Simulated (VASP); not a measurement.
# B2W (P6/mmm) in VASP: a series of runs

Runs on B2W. Level: r2SCAN. Tasks: single point.

Everything below comes from runs of VASP 6.6.1. Logs are shortened: lines on timing, memory, paths and dates and some standing lists are left out, and cuts for length are marked.

### Step 1. The cell of the first run

It takes space group P6/mmm (No. 191, hexagonal). The conventional cell has a = 3.020 Å, b = 3.020 Å, c = 3.050 Å, α = 90.00°, β = 90.00°, γ = 120.00°. Within 2.3 Å of B (site symmetry -6m2) lie 3 B at 1.74 Å. W (site symmetry 6/mmm) has 12 B at 2.32 Å and 8 W at 3.02 to 3.05 Å within 3.1 Å.

### Step 2. Single point, r2SCAN

The input, POSCAR:

```
B2W
1.0
    3.0200014205      0.0000000000      0.0000000000
   -1.5100007103      2.6153979496      0.0000000000
    0.0000000000      0.0000000000      3.0500000000
B W
2 1
Direct
    0.3333333333      0.6666666667      0.5000000000
    0.6666666667      0.3333333333      0.5000000000
    0.0000000000      0.0000000000      0.0000000000
```

The input, INCAR.step1:

```
SYSTEM = B2W
ALGO = Normal
EDIFF = 1E-4
ENCUT = 520
GGA = PE
ISMEAR = 0
ISYM = 0
LASPH = .True.
LCHARG = .False.
LREAL = .False.
LWAVE = .True.
NBANDS = 17
NELM = 100
PREC = Accurate
SIGMA = 0.1
```

The input, INCAR.step2:

```
SYSTEM = B2W
ALGO = Normal
EDIFF = 1E-7
ENCUT = 520
ISIF = 2
ISMEAR = 0
ISTART = 1
ISYM = 0
LASPH = .True.
LCHARG = .False.
LMIXTAU = .True.
LREAL = .False.
LWAVE = .False.
METAGGA = R2SCAN
NBANDS = 17
NELM = 100
PREC = Accurate
SIGMA = 0.1
```

The input, KPOINTS:

```
Automatic mesh
0
Gamma
  6 6 6
  0.5 0.5 0.5
```

Potentials or basis: VASP PAW PBE potentials, release 64 (B, W_sv).

Started as:

```console
$ cat potpaw_PBE.64/B/POTCAR potpaw_PBE.64/W_sv/POTCAR > POTCAR
$ cp INCAR.step1 INCAR
$ mpirun -np 1 vasp_std > vasp.out
$ cp INCAR.step2 INCAR
$ mpirun -np 1 vasp_std > vasp.out
```

OUTCAR:

```text
SYSTEM = B2W
   EDIFF = 1E-7
   ENCUT = 520
   ISIF = 2
   ISMEAR = 0
   ISTART = 1
   ISYM = 0
   LASPH = .True.
   LREAL = .False.
   METAGGA = R2SCAN
   NELM = 100
   PREC = Accurate

 ion  position               nearest neighbor table
   1  0.333  0.667  0.500-   2 1.74   2 1.74   2 1.74   3 2.32   3 2.32   3 2.32   3 2.32   3 2.32
                             3 2.32
   2  0.667  0.333  0.500-   1 1.74   1 1.74   1 1.74   3 2.32   3 2.32   3 2.32   3 2.32   3 2.32
                             3 2.32
   3  0.000  0.000  0.000-   1 2.32   2 2.32   1 2.32   2 2.32   2 2.32   2 2.32   1 2.32   1 2.32
                             2 2.32   2 2.32   1 2.32   1 2.32

IMPORTANT INFORMATION: All symmetrisations will be switched off!
NOSYMM: (Re-)initialisation of all symmetry stuff for point group C_1.

----------------------------------------------------------------------------------------

                                     Primitive cell

  volume of cell :      24.0904

  direct lattice vectors                    reciprocal lattice vectors
     3.020001420  0.000000000  0.000000000     0.331125672  0.191175496  0.000000000
    -1.510000710  2.615397950  0.000000000     0.000000000  0.382350992  0.000000000
     0.000000000  0.000000000  3.050000000     0.000000000  0.000000000  0.327868852

  length of vectors
     3.020001420  3.020001421  3.050000000     0.382350992  0.382350992  0.327868852

  position of ions in fractional coordinates (direct lattice)
     0.333333333  0.666666667  0.500000000
     0.666666667  0.333333333  0.500000000
     0.000000000  0.000000000  0.000000000

  ion indices of the primitive-cell ions
   primitive index   ion index
                 1           1
                 2           2
                 3           3

----------------------------------------------------------------------------------------

 KPOINTS: Automatic mesh

Automatic generation of k-mesh.
 Grid dimensions read from file:
 generate k-points for:    6    6    6

 Generating k-lattice:

  Cartesian coordinates                     Fractional coordinates (reciprocal lattice)
     0.055187612  0.031862583  0.000000000     0.166666667 -0.000000000  0.000000000
     0.000000000  0.063725165  0.000000000     0.000000000  0.166666667  0.000000000
     0.000000000  0.000000000  0.054644809     0.000000000  0.000000000  0.166666667

  Length of vectors
     0.063725165  0.063725165  0.054644809

  Shift w.r.t. Gamma in fractional coordinates (k-lattice)
     0.500000000  0.500000000  0.500000000

 Subroutine IBZKPT returns following result:
 ===========================================

 Found    324 irreducible k-points:

 Following reciprocal coordinates:
            Coordinates               Weight
  0.083333  0.083333  0.083333      2.000000
 -0.083333  0.166667  0.083333      2.000000
 -0.166667  0.083333  0.083333      2.000000
 -0.083333 -0.083333  0.083333      2.000000
  0.083333 -0.166667  0.083333      2.000000
  0.166667 -0.083333  0.083333      2.000000
[... 16 lines left out ...]
  0.083333  0.500000  0.083333      2.000000
  0.500000 -0.416667  0.083333      2.000000
 [... further k-points ...]
   k-points           NKPTS =    324   k-points in BZ     NKDIM =    324   number of bands    NBANDS=     17
   number of dos      NEDOS =    301   number of ions     NIONS =      3
   total plane-waves  NPLWV =  13824
   dimension x,y,z NGX =    24 NGY =   24 NGZ =   24
   dimension x,y,z NGXF=    48 NGYF=   48 NGZF=   48
   ions per type =               2   1
   NGX,Y,Z   is equivalent  to a cutoff of  13.21, 13.21, 13.08 a.u.
   NGXF,Y,Z  is equivalent  to a cutoff of  26.42, 26.42, 26.16 a.u.
 SYSTEM =  B2W
   PREC   = accura    normal or accurate (medium, high low for compatibility)
   ISTART =      1    job   : 0-new  1-cont  2-samecut
   ICHARG =      0    charge: 1-file 2-atom 10-const
   ISPIN  =      1    spin polarized calculation?
   LNONCOLLINEAR =      F non collinear calculations
   LSORBIT =      F    spin-orbit coupling
[... 51 lines left out ...]
  band No.  band energies     occupation
      1     -63.5060      2.00000
      2     -27.2417      2.00000
      3     -27.0615      2.00000
      4     -26.9667      2.00000
      5      -3.4999      2.00000
      6       6.1704      2.00000
[... 9 lines left out ...]
     16      19.6771      0.00000
     17      21.4979      0.00000

 k-point     4 :      -0.0833   -0.0833    0.0833
  band No.  band energies     occupation
      1     -63.5060      2.00000
      2     -27.2417      2.00000
      3     -27.0615      2.00000
      4     -26.9667      2.00000
      5      -3.4999      2.00000
      6       6.1704      2.00000
[... 9 lines left out ...]
     16      19.6771      0.00000
     17      21.4979      0.00000

 k-point     5 :       0.0833   -0.1667    0.0833
  band No.  band energies     occupation
      1     -63.5060      2.00000
      2     -27.2417      2.00000
      3     -27.0615      2.00000
      4     -26.9667      2.00000
      5      -3.4999      2.00000
      6       6.1704      2.00000
[... 9 lines left out ...]
     16      19.6771      0.00000
     17      21.4979      0.00000

 k-point     6 :       0.1667   -0.0833    0.0833
  band No.  band energies     occupation
      1     -63.5060      2.00000
      2     -27.2417      2.00000
      3     -27.0615      2.00000
      4     -26.9667      2.00000
      5      -3.4999      2.00000
      6       6.1704      2.00000
[... 9 lines left out ...]
     16      19.6771      0.00000
     17      21.4979      0.00000
[... 281 lines left out ...]
 k-point    21 :       0.5000    0.4167    0.0833
  band No.  band energies     occupation
      1     -63.4723      2.00000
      2     -27.5586      2.00000
      3     -27.1552      2.00000
      4     -27.1133      2.00000
      5       0.0827      2.00000
      6       1.7172      2.00000
[... 9 lines left out ...]
     16      23.6844      0.00000
     17      27.0431      0.00000

 k-point    22 :      -0.4167   -0.0833    0.0833
  band No.  band energies     occupation
      1     -63.4723      2.00000
      2     -27.5586      2.00000
      3     -27.1552      2.00000
      4     -27.1133      2.00000
      5       0.0827      2.00000
      6       1.7172      2.00000
[... 9 lines left out ...]
     16      23.6844      0.00000
     17      27.0431      0.00000

 k-point    23 :       0.0833    0.5000    0.0833
  band No.  band energies     occupation
      1     -63.4723      2.00000
      2     -27.5586      2.00000
      3     -27.1552      2.00000
      4     -27.1133      2.00000
      5       0.0827      2.00000
      6       1.7172      2.00000
[... 9 lines left out ...]
     16      23.6844      0.00000
     17      27.0431      0.00000

 k-point    24 :       0.5000   -0.4167    0.0833
  band No.  band energies     occupation
      1     -63.4723      2.00000
      2     -27.5586      2.00000
      3     -27.1552      2.00000
      4     -27.1133      2.00000
      5       0.0827      2.00000
      6       1.7172      2.00000
[... 9 lines left out ...]
     16      23.6844      0.00000
     17      27.0431      0.00000

 [... further k-points ...]
[... 5 lines left out ...]
  --------------------------------------------------------------------------------------
  -------------------------------------------------------------------------------------
  Total        4.2855820      4.2855822      6.6844158      0.0000008     -0.0000000      0.0000000
  in kB      285.0201935    285.0202055    444.5588615      0.0000544     -0.0000026      0.0000014
  external PRESSURE =     338.1997535 kB  Pullay stress =       0.0000000 kB

 VOLUME and BASIS-vectors are now :
 -----------------------------------------------------------------------------
  energy-cutoff  :      520.00
  volume of cell :       24.09
      direct lattice vectors                 reciprocal lattice vectors
     3.020001420  0.000000000  0.000000000     0.331125672  0.191175496  0.000000000
    -1.510000710  2.615397950  0.000000000     0.000000000  0.382350992  0.000000000
     0.000000000  0.000000000  3.050000000     0.000000000  0.000000000  0.327868852

 POSITION                                       TOTAL-FORCE (eV/Angst)
 -----------------------------------------------------------------------------------
     -0.00000      1.74360      1.52500         0.000002     -0.000001     -0.000000
      1.51000      0.87180      1.52500        -0.000002      0.000001      0.000000
      0.00000      0.00000      0.00000         0.000000     -0.000000     -0.000000
 -----------------------------------------------------------------------------------
    total drift:                                0.000000     -0.000000      0.000000

  FREE ENERGIE OF THE ION-ELECTRON SYSTEM (eV)
  ---------------------------------------------------
  free  energy   TOTEN  =       -65.8787814775 eV

  energy  without entropy=      -65.8710472965  energy(sigma->0) =      -65.87491439
```

Wall time 1.9 min (1 thread of Intel Xeon 6975P-C (Granite Rapids), shared host); peak memory 0.24 GiB.

Results:

```
Free energy            : -65.8788 eV
Pressure               : 33.8 GPa
Band gap on the k mesh : zero (band 10 reaches 15.41 eV, above the bottom of band 11 at 12.29 eV)
```

Caveat: the k points lie up to 0.40 Å⁻¹ apart; the PAW data sets were made with another functional, which shifts forces and pressure a little; spin-orbit coupling is left out, which moves the levels of the heavy elements.

### Step 3. Single point, r2SCAN

POSCAR is that of step 2.

The input, INCAR.step1:

```
SYSTEM = B2W
  PREC = Accurate
  ENCUT = 520
  ISMEAR = 0
  SIGMA = 0.1
  LREAL = .FALSE.
  LASPH = .TRUE.
  NELM = 100
  NBANDS = 17
  GGA = PE
  ALGO = Normal
  EDIFF = 1E-4
  LWAVE = .TRUE.
  LCHARG = .FALSE.
```

The input, INCAR.step2:

```
SYSTEM = B2W
  PREC = Accurate
  ENCUT = 520
  EDIFF = 1E-6
  ISMEAR = 0
  SIGMA = 0.1
  LREAL = .FALSE.
  LASPH = .TRUE.
  NELM = 100
  ALGO = Normal
  ISIF = 2
  LWAVE = .FALSE.
  LCHARG = .FALSE.
  METAGGA = R2SCAN
  LMIXTAU = .TRUE.
  NBANDS = 17
  ISTART = 1
```

The input, KPOINTS:

```
regular mesh
0
G
  12 12 10
  0 0 0
```

Potentials or basis: VASP PAW PBE potentials, release 64 (B, W_sv).

Started as:

```console
$ cat potpaw_PBE.64/B/POTCAR potpaw_PBE.64/W_sv/POTCAR > POTCAR
$ cp INCAR.step1 INCAR
$ mpirun -np 1 vasp_std > vasp.out
$ cp INCAR.step2 INCAR
$ mpirun -np 1 vasp_std > vasp.out
```

It took 44 s on 1 thread of Intel Xeon 6975P-C (Granite Rapids), shared host; peak memory 0.18 GiB.

It converged, with:

| Quantity | Value |
| --- | --- |
| Free energy | -65.8656 eV |
| Pressure | 34.0 GPa |
| Band gap on the k mesh | zero (band 10 reaches 15.86 eV, above the bottom of band 11 at 10.85 eV) |

Stress tensor (GPa, compression positive):
```
28.56  0.00  0.00
 0.00 28.56  0.00
 0.00  0.00 44.93
```

Levels at points of the mesh, in eV from the Fermi level:
```csv
k point,band 7,band 8,band 9,band 10,band 11,band 12,band 13,band 14
"(0.00, 0.00, 0.00)",-6.64,-6.50,-4.05,0.34,0.34,3.54,3.54,3.58
"(0.50, 0.00, 0.00)",-6.84,-6.76,-5.88,-0.75,1.48,1.54,2.43,5.92
"(0.00, 0.00, 0.50)",-3.97,-3.97,-3.15,-3.15,-2.85,-2.85,0.85,3.49
"(0.50, 0.00, 0.50)",-8.66,-8.49,-5.53,2.12,2.21,3.20,5.45,5.68
```

Caveat: the PAW data sets were made with another functional, which shifts forces and pressure a little; spin-orbit coupling is left out, which moves the levels of the heavy elements.

### Step 4. Single point, r2SCAN

POSCAR is that of step 3.

The input, INCAR.step1:

```
SYSTEM = B2W
PREC = Accurate
ENCUT = 520
ISMEAR = 0
SIGMA = 0.1
LREAL = .False.
LASPH = .True.
NELM = 100
NBANDS = 17
GGA = PE
ALGO = Normal
EDIFF = 1E-4
LWAVE = .True.
LCHARG = .False.
```

The input, INCAR.step2:

```
SYSTEM = B2W
PREC = Accurate
ENCUT = 520
EDIFF = 1E-6
ISMEAR = 0
SIGMA = 0.1
LREAL = .False.
LASPH = .True.
NELM = 100
ALGO = Normal
ISIF = 2
LWAVE = .False.
LCHARG = .False.
METAGGA = R2SCAN
LMIXTAU = .True.
NBANDS = 17
ISTART = 1
```

The input, KPOINTS:

```
regular mesh
0
Gamma
  15 15 12
  0 0 0
```

Started as:

```console
$ cat potpaw_PBE.64/B/POTCAR potpaw_PBE.64/W_sv/POTCAR > POTCAR
$ cp INCAR.step1 INCAR
$ mpirun -np 1 vasp_std > vasp.out
$ cp INCAR.step2 INCAR
$ mpirun -np 1 vasp_std > vasp.out
```

Wall time 68 s (1 thread of Intel Xeon 6975P-C (Granite Rapids), shared host); peak memory 0.2 GiB.

The run converged. Its results:

| Item | Value |
| --- | --- |
| Free energy | -65.8658 eV |
| Pressure | 33.9 GPa |
| Band gap on the k mesh | zero (band 10 reaches 15.91 eV, above the bottom of band 11 at 10.85 eV) |

Stress tensor (GPa, compression positive):
```
28.39  0.00  0.00
 0.00 28.39  0.00
 0.00  0.00 45.04
```

Levels at points of the mesh, in eV from the Fermi level:
| k point | band 7 | band 8 | band 9 | band 10 | band 11 | band 12 | band 13 | band 14 |
| --- | --- | --- | --- | --- | --- | --- | --- | --- |
| (0.00, 0.00, 0.00) | -6.61 | -6.47 | -4.02 | 0.36 | 0.36 | 3.57 | 3.57 | 3.61 |
| (0.00, 0.00, 0.50) | -3.94 | -3.94 | -3.12 | -3.12 | -2.83 | -2.83 | 0.88 | 3.52 |

Caveat: the PAW data sets were made with another functional, which shifts forces and pressure a little; spin-orbit coupling is left out, which moves the levels of the heavy elements.

### Step 5. Single point, r2SCAN

POSCAR is that of step 4.

The input, INCAR.step1:

```
ALGO = Normal
EDIFF = 1E-4
ENCUT = 520
GGA = PE
ISMEAR = 0
LASPH = T
LCHARG = F
LREAL = F
LWAVE = T
NBANDS = 17
NELM = 60
PREC = Accurate
SIGMA = 0.1
```

The input, INCAR.step2:

```
ALGO = Normal
EDIFF = 1E-6
ENCUT = 520
ISIF = 2
ISMEAR = 0
ISTART = 1
LASPH = T
LCHARG = T
LELF = T
LMIXTAU = T
LREAL = F
LVHAR = T
LWAVE = F
METAGGA = R2SCAN
NBANDS = 17
NELM = 60
PREC = Accurate
SIGMA = 0.1
```

The input, KPOINTS:

```
k-points
0
Gamma
  15 15 14
```

Started as:

```console
$ cat potpaw_PBE.64/B/POTCAR potpaw_PBE.64/W_sv/POTCAR > POTCAR
$ cp INCAR.step1 INCAR
$ mpirun -np 1 vasp_std > vasp.out
$ cp INCAR.step2 INCAR
$ mpirun -np 1 vasp_std > vasp.out
```

Run time: 79 s. Hardware: 1 thread of Intel Xeon 6975P-C (Granite Rapids), shared host; peak memory 0.2 GiB.

The run converged. Its results:

- Free energy: -65.8693 eV
- Pressure: 34.0 GPa
- Band gap on the k mesh: zero (band 10 reaches 15.91 eV, above the bottom of band 11 at 10.85 eV)

Stress tensor (GPa, compression positive):
```
28.57  0.00  0.00
 0.00 28.57  0.00
 0.00  0.00 44.80
```

Levels at points of the mesh, in eV from the Fermi level:
| k point | band 8 | band 9 | band 10 | band 11 | band 12 | band 13 |
| --- | --- | --- | --- | --- | --- | --- |
| (0.00, 0.00, 0.00) | -6.47 | -4.02 | 0.37 | 0.37 | 3.58 | 3.58 |
| (0.00, 0.00, 0.50) | -3.93 | -3.11 | -3.11 | -2.83 | -2.83 | 0.88 |

Caveat: the PAW data sets were made with another functional, which shifts forces and pressure a little; spin-orbit coupling is left out, which moves the levels of the heavy elements.

### Step 6. Single point, r2SCAN

POSCAR is that of step 5.

The input, INCAR.step1:

```
ALGO     = Normal         # electronic algorithm
EDIFF    = 1E-4           # SCF threshold, eV
ENCUT    = 520            # plane-wave cutoff, eV
GGA      = PE             # functional
ISMEAR   = 0              # smearing method
LASPH    = True           # aspherical terms in the spheres
LCHARG   = False          # write CHGCAR
LREAL    = False          # projectors in reciprocal space
LWAVE    = True           # write WAVECAR
NBANDS   = 17             # bands
NELM     = 80             # most SCF steps
PREC     = Accurate       # precision mode
SIGMA    = 0.1            # smearing width, eV
```

The input, INCAR.step2:

```
ALGO     = Normal         # electronic algorithm
EDIFF    = 1E-7           # SCF threshold, eV
ENCUT    = 520            # plane-wave cutoff, eV
ISIF     = 2              # what is computed and relaxed
ISMEAR   = 0              # smearing method
ISTART   = 1            
LASPH    = True           # aspherical terms in the spheres
LCHARG   = False          # write CHGCAR
LMIXTAU  = True         
LREAL    = False          # projectors in reciprocal space
LWAVE    = False          # write WAVECAR
METAGGA  = R2SCAN         # meta-GGA
NBANDS   = 17             # bands
NELM     = 80             # most SCF steps
PREC     = Accurate       # precision mode
SIGMA    = 0.1            # smearing width, eV
```

The input, KPOINTS:

```
k-points
0
Gamma
  18 18 14
```

Potentials or basis: VASP PAW PBE potentials, release 64 (B, W_sv).

Started as:

```console
$ cat potpaw_PBE.64/B/POTCAR potpaw_PBE.64/W_sv/POTCAR > POTCAR
$ cp INCAR.step1 INCAR
$ mpirun -np 1 vasp_std > vasp.out
$ cp INCAR.step2 INCAR
$ mpirun -np 1 vasp_std > vasp.out
```

Wall time 1.9 min (1 thread of Intel Xeon 6975P-C (Granite Rapids), shared host); peak memory 0.24 GiB.

The run converged. Its results:

```
Free energy            : -65.8666 eV
Pressure               : 34.0 GPa
Band gap on the k mesh : zero (band 10 reaches 15.90 eV, above the bottom of band 11 at 10.85 eV)
```

Stress tensor (GPa, compression positive):
```
28.52  0.00  0.00
 0.00 28.52  0.00
 0.00  0.00 44.86
```

Levels at points of the mesh, in eV from the Fermi level:
| k point | band 8 | band 9 | band 10 | band 11 | band 12 | band 13 |
| --- | --- | --- | --- | --- | --- | --- |
| (0.00, 0.00, 0.00) | -6.49 | -4.03 | 0.35 | 0.35 | 3.56 | 3.56 |
| (0.50, 0.00, 0.00) | -6.75 | -5.86 | -0.73 | 1.48 | 1.55 | 2.44 |
| (0.00, 0.00, 0.50) | -3.95 | -3.13 | -3.13 | -2.84 | -2.84 | 0.86 |
| (0.50, 0.00, 0.50) | -8.48 | -5.52 | 2.13 | 2.22 | 3.22 | 5.46 |

Caveat: the PAW data sets were made with another functional, which shifts forces and pressure a little; spin-orbit coupling is left out, which moves the levels of the heavy elements.

### Step 7. Summary

| k mesh | gap on the mesh (eV) | pressure (GPa) |
| --- | --- | --- |
| 6 × 6 × 6, shifted | none | 33.8 |
| 12 × 12 × 10 | none | 34.0 |
| 15 × 15 × 12 | none | 33.9 |
| 15 × 15 × 14 | none | 34.0 |
| 18 × 18 × 14 | none | 34.0 |

Alike in all rows: task single point; level r2SCAN; potentials or basis VASP PAW PBE potentials, release 64 (B, W_sv); no spin polarisation; cell as given; cutoff (eV) 520; smearing gaussian 0.1 eV.

Caveats: some runs use coarse meshes; the PAW data sets were made with another functional, which shifts forces and pressure a little; spin-orbit coupling is left out, which moves the levels of the heavy elements.

Absolute energies hang on the potentials; compare differences alone.
